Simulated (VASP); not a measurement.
# TiW (Cm) in VASP: single point with LDA

Aim: the single point of TiW with LDA.

All numbers are computed with VASP 6.6.1; they aren't measurements. Logs are shortened: lines on timing, memory, paths and dates and some standing lists are left out, and cuts for length are marked.

## Step 1: The cell of the first run

The structure is monoclinic, space group Cm (No. 8). The conventional cell has a = 3.187 Å, b = 4.509 Å, c = 4.468 Å, α = 90.00°, β = 90.00°, γ = 90.00°. Ti (site symmetry m) has 1 W at 1.76 Å within 2.3 Å. Within 2.3 Å of W (site symmetry m) lie 1 Ti at 1.76 Å.

## Step 2: Single point, LDA

The input, INCAR:

```
ALGO     = Normal         # electronic algorithm
EDIFF    = 1E-6           # SCF threshold, eV
ENCUT    = 520            # plane-wave cutoff, eV
GGA      = CA             # functional
ISIF     = 2              # what is computed and relaxed
ISMEAR   = -1             # smearing method
LASPH    = True           # aspherical terms in the spheres
LCHARG   = False          # write CHGCAR
LREAL    = False          # projectors in reciprocal space
LWAVE    = False          # write WAVECAR
NBANDS   = 20             # bands
NELM     = 80             # most SCF steps
PREC     = Accurate       # precision mode
SIGMA    = 0.05           # smearing width, eV
```

The input, KPOINTS:

```
k-points
0
Gamma
  11 11 7
```

The input, POSCAR:

```
TiW
1.0
    1.5937252200     -2.2546343387      0.0000000000
    1.5937252200      2.2546343387      0.0000000000
    0.0000000000      0.0000000000      4.4681168022
Ti W
1 1
Direct
   -0.0900000000     -0.0900000000     -0.0900000000
    0.5900000000      0.5900000000      0.5900000000
```

Potentials or basis: VASP PAW LDA potentials, release 64 (Ti_sv, W_sv).

Run with:

```
$ cat potpaw_LDA.64/Ti_sv/POTCAR potpaw_LDA.64/W_sv/POTCAR > POTCAR
$ mpirun -np 1 vasp_std > vasp.out
```

OUTCAR:

```text
EDIFF = 1E-6
   ENCUT = 520
   GGA = CA
   ISIF = 2
   ISMEAR = -1
   LASPH = True
   LREAL = False
   NELM = 80
   PREC = Accurate

 ion  position               nearest neighbor table
   1  0.910  0.910  0.910-   2 1.76   2 2.60   2 2.73   2 2.73   2 3.20
   2  0.590  0.590  0.590-   1 1.76   1 2.60   1 2.73   1 2.73   1 3.20

  LATTYP: Found a base centered orthorhombic cell.
 ALAT       =     3.1874504400
 B/A-ratio  =     1.4146945222
 C/A-ratio  =     1.4017839293

  Lattice vectors:

 A1 = (   1.5937252200,  -2.2546343387,   0.0000000000)
 A2 = (   1.5937252200,   2.2546343387,   0.0000000000)
 A3 = (   0.0000000000,   0.0000000000,   4.4681168022)

Analysis of symmetry for initial positions (statically):
=====================================================================
 Subroutine PRICEL returns:
 Original cell was already a primitive cell.

 Routine SETGRP: Setting up the symmetry group for a
 base centered orthorhombic supercell.

 Subroutine GETGRP returns: Found  2 space group operations
 (whereof  2 operations were pure point group operations)
 out of a pool of  8 trial point group operations.

The static configuration has the point symmetry C_1h.

Analysis of symmetry for dynamics (positions and initial velocities):
=====================================================================
 Subroutine PRICEL returns:
 Original cell was already a primitive cell.

 Routine SETGRP: Setting up the symmetry group for a
 base centered orthorhombic supercell.

 Subroutine GETGRP returns: Found  2 space group operations
 (whereof  2 operations were pure point group operations)
 out of a pool of  8 trial point group operations.

The dynamic configuration has the point symmetry C_1h.

 Subroutine INISYM returns: Found  2 space group operations
 (whereof  2 operations are pure point group operations),
 and found     1 'primitive' translations

----------------------------------------------------------------------------------------

                                     Primitive cell

  volume of cell :      32.1103

  direct lattice vectors                    reciprocal lattice vectors
     1.593725220 -2.254634339  0.000000000     0.313730368 -0.221765451  0.000000000
     1.593725220  2.254634339  0.000000000     0.313730368  0.221765451  0.000000000
     0.000000000  0.000000000  4.468116802     0.000000000  0.000000000  0.223807936

  length of vectors
     2.761038949  2.761038949  4.468116802     0.384196120  0.384196120  0.223807936

  position of ions in fractional coordinates (direct lattice)
     0.910000000  0.910000000  0.910000000
     0.590000000  0.590000000  0.590000000

  ion indices of the primitive-cell ions
   primitive index   ion index
                 1           1
                 2           2

----------------------------------------------------------------------------------------

 KPOINTS: k-points

Automatic generation of k-mesh.
 Grid dimensions read from file:
 generate k-points for:   11   11    7

 Generating k-lattice:

  Cartesian coordinates                     Fractional coordinates (reciprocal lattice)
     0.028520943 -0.020160496  0.000000000     0.090909091  0.000000000  0.000000000
     0.028520943  0.020160496  0.000000000     0.000000000  0.090909091  0.000000000
     0.000000000  0.000000000  0.031972562     0.000000000  0.000000000  0.142857143

  Length of vectors
     0.034926920  0.034926920  0.031972562

  Shift w.r.t. Gamma in fractional coordinates (k-lattice)
     0.000000000  0.000000000  0.000000000

 Subroutine IBZKPT returns following result:
 ===========================================

 Found    234 irreducible k-points:

 Following reciprocal coordinates:
            Coordinates               Weight
  0.000000  0.000000  0.000000      1.000000
  0.090909  0.000000  0.000000      4.000000
  0.181818 -0.000000  0.000000      4.000000
  0.272727  0.000000  0.000000      4.000000
  0.363636 -0.000000  0.000000      4.000000
  0.454545 -0.000000  0.000000      4.000000
[... 16 lines left out ...]
 -0.272727  0.181818  0.000000      4.000000
 -0.181818  0.181818  0.000000      2.000000
 [... further k-points ...]
   k-points           NKPTS =    234   k-points in BZ     NKDIM =    234   number of bands    NBANDS=     20
   number of dos      NEDOS =    301   number of ions     NIONS =      2
   total plane-waves  NPLWV =  20736
   dimension x,y,z NGX =    24 NGY =   24 NGZ =   36
   dimension x,y,z NGXF=    48 NGYF=   48 NGZF=   72
   ions per type =               1   1
   NGX,Y,Z   is equivalent  to a cutoff of  14.45, 14.45, 13.39 a.u.
   NGXF,Y,Z  is equivalent  to a cutoff of  28.90, 28.90, 26.79 a.u.
 SYSTEM =  unknown system
   PREC   = accura    normal or accurate (medium, high low for compatibility)
   ISTART =      0    job   : 0-new  1-cont  2-samecut
   ICHARG =      2    charge: 1-file 2-atom 10-const
   ISPIN  =      1    spin polarized calculation?
   LNONCOLLINEAR =      F non collinear calculations
   LSORBIT =      F    spin-orbit coupling
   LASPH  =      T    aspherical Exc in radial PAW
   ENCUT  =  520.0 eV  38.22 Ry    6.18 a.u.   5.13  5.13  8.31*2*pi/ulx,y,z
   NELM   =     80;   NELMIN=  2; NELMDL= -5     # of ELM steps
   EDIFF  = 0.1E-05   stopping-criterion for ELM
   LREAL  =      F    real-space projection
   EDIFFG = 0.1E-04   stopping-criterion for IOM
   NSW    =      0    number of steps for IOM
   IBRION =     -1    ionic relax: 0-MD 1-quasi-New 2-CG
   NFREE  =      0    steps in history (QN), initial steepest desc. (CG)
   ISIF   =      2    stress and relaxation
   ISYM   =      2    0-nonsym 1-usesym 2-fastsym
   POTIM  = 0.5000    time-step for ionic-motion
   TEBEG  =    0.0;   TEEND  =   0.0 temperature during run
   PSTRESS=    0.0 pullay stress
   NELECT =      26.0000    total number of electrons
   NUPDOWN=      -1.0000    fix difference up-down
   EMIN   =  10.00;   EMAX   =-10.00  energy-range for DOS
   EFERMI =   0.00;   METHOD = LEGACY
   ISMEAR =    -1;   SIGMA  =   0.05  broadening in eV -4-tet -1-fermi 0-gaus
   EFERMI_NEDOS =   21; number of points for ismear=-14 and -15
   IALGO  =     38    algorithm
   IMIX   =      4    mixing-type and parameters
     AMIX     =   0.40;   BMIX     =  1.00
     AMIX_MAG =   1.60;   BMIX_MAG =  1.00
  volume/ion in A,a.u.               =      16.06       108.35
  Fermi-wavevector in a.u.,A,eV,Ry     =   1.525871  2.883479 31.678219  2.328283
  Thomas-Fermi vector in A             =   2.633982
   LORBIT       =      0    0 simple, 1 ext, 2 COOP (PROOUT), +10 PAW based schemes
   GGA     = CA    functional components
   LHFCALC =     F    Hartree Fock is set to
   AEXX    =    0.0000 exact exchange contribution
   IVDW    =     0    specifies the selected vdW correction
   LEPSILON=     F    determine dielectric tensor
   LRPA    =     F    only Hartree local field effects (RPA)
 non-spin polarized calculation
  energy-cutoff  :      520.00
  volume of cell :       32.11
 maximum number of plane-waves:       879
 NGX is ok and might be reduce to    24
   NGX = 11   NGY = 11   NGZ = 17

 number of electron      26.0000003 magnetization

 Free energy of the ion-electron system (eV)
  ---------------------------------------------------
  ext. energy  EPLUGINS =         0.00000000
  ---------------------------------------------------
  free energy    TOTEN  =       -17.37467240 eV

  energy without entropy =      -17.36699894  energy(sigma->0) =      -17.37083567

 E-fermi :   9.5446     XC(G=0): -12.5424

 val. band max:        9.5441593631   @ k =  -0.2727   0.1818   0.1429
 cond. band min:       9.5574953831   @ k =  -0.4545  -0.4545   0.2857
 fundamental gap:      0.0133360200
 Fermi energy:         9.5445628797

 k-point     1 :       0.0000    0.0000    0.0000
  band No.  band energies     occupation
      1     -63.8546      2.00000
      2     -46.1990      2.00000
      3     -29.9918      2.00000
      4     -27.9914      2.00000
      5     -27.7016      2.00000
      6     -22.3356      2.00000
[... 12 lines left out ...]
     19      15.1229      0.00000
     20      17.1436      0.00000

 k-point     2 :       0.0909    0.0000    0.0000
  band No.  band energies     occupation
      1     -63.8488      2.00000
      2     -46.1935      2.00000
      3     -29.9988      2.00000
      4     -28.0298      2.00000
      5     -27.7454      2.00000
      6     -22.3326      2.00000
[... 12 lines left out ...]
     19      15.3008      0.00000
     20      17.2357      0.00000

 k-point     3 :       0.1818   -0.0000    0.0000
  band No.  band energies     occupation
      1     -63.8333      2.00000
      2     -46.1789      2.00000
      3     -30.0191      2.00000
      4     -28.1694      2.00000
      5     -27.8193      2.00000
      6     -22.3433      2.00000
[... 12 lines left out ...]
     19      15.2932      0.00000
     20      17.6388      0.00000

 k-point     4 :       0.2727    0.0000    0.0000
  band No.  band energies     occupation
      1     -63.8129      2.00000
      2     -46.1597      2.00000
      3     -30.0491      2.00000
      4     -28.3885      2.00000
      5     -27.8657      2.00000
      6     -22.4099      2.00000
[... 12 lines left out ...]
     19      15.1797      0.00000
     20      17.9405      0.00000

 k-point     5 :       0.3636   -0.0000    0.0000
  band No.  band energies     occupation
      1     -63.7941      2.00000
      2     -46.1421      2.00000
      3     -30.0807      2.00000
      4     -28.5928      2.00000
      5     -27.8919      2.00000
      6     -22.5043      2.00000
[... 12 lines left out ...]
     19      15.1279      0.00000
     20      17.8100      0.00000

 k-point     6 :       0.4545   -0.0000    0.0000
  band No.  band energies     occupation
      1     -63.7829      2.00000
      2     -46.1317      2.00000
      3     -30.1016      2.00000
      4     -28.7112      2.00000
      5     -27.9047      2.00000
      6     -22.5658      2.00000
[... 12 lines left out ...]
     19      15.3398      0.00000
     20      17.5134      0.00000

 k-point     7 :       0.0909    0.0909    0.0000
  band No.  band energies     occupation
      1     -63.8413      2.00000
      2     -46.1888      2.00000
      3     -30.0145      2.00000
      4     -28.0948      2.00000
      5     -27.7942      2.00000
      6     -22.3159      2.00000
[... 12 lines left out ...]
     19      15.2157      0.00000
     20      17.4602      0.00000
[... 277 lines left out ...]
 k-point    20 :       0.4545    0.1818    0.0000
  band No.  band energies     occupation
      1     -63.7672      2.00000
      2     -46.1082      2.00000
      3     -30.0926      2.00000
      4     -28.6837      2.00000
      5     -28.1341      2.00000
      6     -22.5697      2.00000
[... 12 lines left out ...]
     19      16.3327      0.00000
     20      18.5163      0.00000

 k-point    21 :      -0.4545    0.1818    0.0000
  band No.  band energies     occupation
      1     -63.7706      2.00000
      2     -46.1065      2.00000
      3     -30.0772      2.00000
      4     -28.6625      2.00000
      5     -28.0957      2.00000
      6     -22.5753      2.00000
[... 12 lines left out ...]
     19      16.0837      0.00000
     20      18.4382      0.00000

 k-point    22 :      -0.3636    0.1818    0.0000
  band No.  band energies     occupation
      1     -63.7834      2.00000
      2     -46.1163      2.00000
      3     -30.0484      2.00000
      4     -28.5299      2.00000
      5     -28.0656      2.00000
      6     -22.5165      2.00000
[... 12 lines left out ...]
     19      16.1289      0.00000
     20      18.3196      0.00000

 k-point    23 :      -0.2727    0.1818    0.0000
  band No.  band energies     occupation
      1     -63.8017      2.00000
      2     -46.1344      2.00000
      3     -30.0202      2.00000
      4     -28.3145      2.00000
      5     -28.0566      2.00000
      6     -22.4222      2.00000
[... 12 lines left out ...]
     19      16.6389      0.00000
     20      18.2523      0.00000

 k-point    24 :      -0.1818    0.1818    0.0000
  band No.  band energies     occupation
      1     -63.8195      2.00000
      2     -46.1550      2.00000
      3     -30.0050      2.00000
      4     -28.0845      2.00000
      5     -28.0640      2.00000
      6     -22.3696      2.00000
[... 12 lines left out ...]
     19      16.8361      0.00000
     20      17.9627      0.00000

 [... further k-points ...]
[... 5 lines left out ...]
  --------------------------------------------------------------------------------------
  -------------------------------------------------------------------------------------
  Total       14.0671497      4.3542522     21.4183759      0.0000000      0.0000000     11.7430889
  in kB      701.8957542    217.2601573   1068.6931912      0.0000000      0.0000000    585.9342116
  external PRESSURE =     662.6163676 kB  Pullay stress =       0.0000000 kB

 VOLUME and BASIS-vectors are now :
 -----------------------------------------------------------------------------
  energy-cutoff  :      520.00
  volume of cell :       32.11
      direct lattice vectors                 reciprocal lattice vectors
     1.593725220 -2.254634339  0.000000000     0.313730368 -0.221765451  0.000000000
     1.593725220  2.254634339  0.000000000     0.313730368  0.221765451  0.000000000
     0.000000000  0.000000000  4.468116802     0.000000000  0.000000000  0.223807936

 POSITION                                       TOTAL-FORCE (eV/Angst)
 -----------------------------------------------------------------------------------
      2.90058      0.00000      4.06599         8.828677      0.000000     17.500308
      1.88060      0.00000      2.63619        -8.828677      0.000000    -17.500308
 -----------------------------------------------------------------------------------
    total drift:                                0.000686      0.000000      0.000147

  FREE ENERGIE OF THE ION-ELECTRON SYSTEM (eV)
  ---------------------------------------------------
  free  energy   TOTEN  =       -17.3746724042 eV

  energy  without entropy=      -17.3669989436  energy(sigma->0) =      -17.37083567
```

Wall time 79 s (1 thread of Intel Xeon Platinum 8488C (Sapphire Rapids), shared host); peak memory 0.26 GiB.

Results:

```
Free energy            : -17.3747 eV
Pressure               : 66.3 GPa
Largest force          : 19.601 eV/Å
Band gap on the k mesh : zero (band 13 reaches 10.88 eV, above the bottom of band 14 at 9.02 eV)
```

Forces on the atoms (eV/Å):
```
Ti    8.829   0.000  17.500
W    -8.829   0.000 -17.500
```

Caveat: spin-orbit coupling is left out, which moves the levels of the heavy elements; forces of over 1 eV/Å act on the atoms, so gaps and moduli don't describe the material at rest.
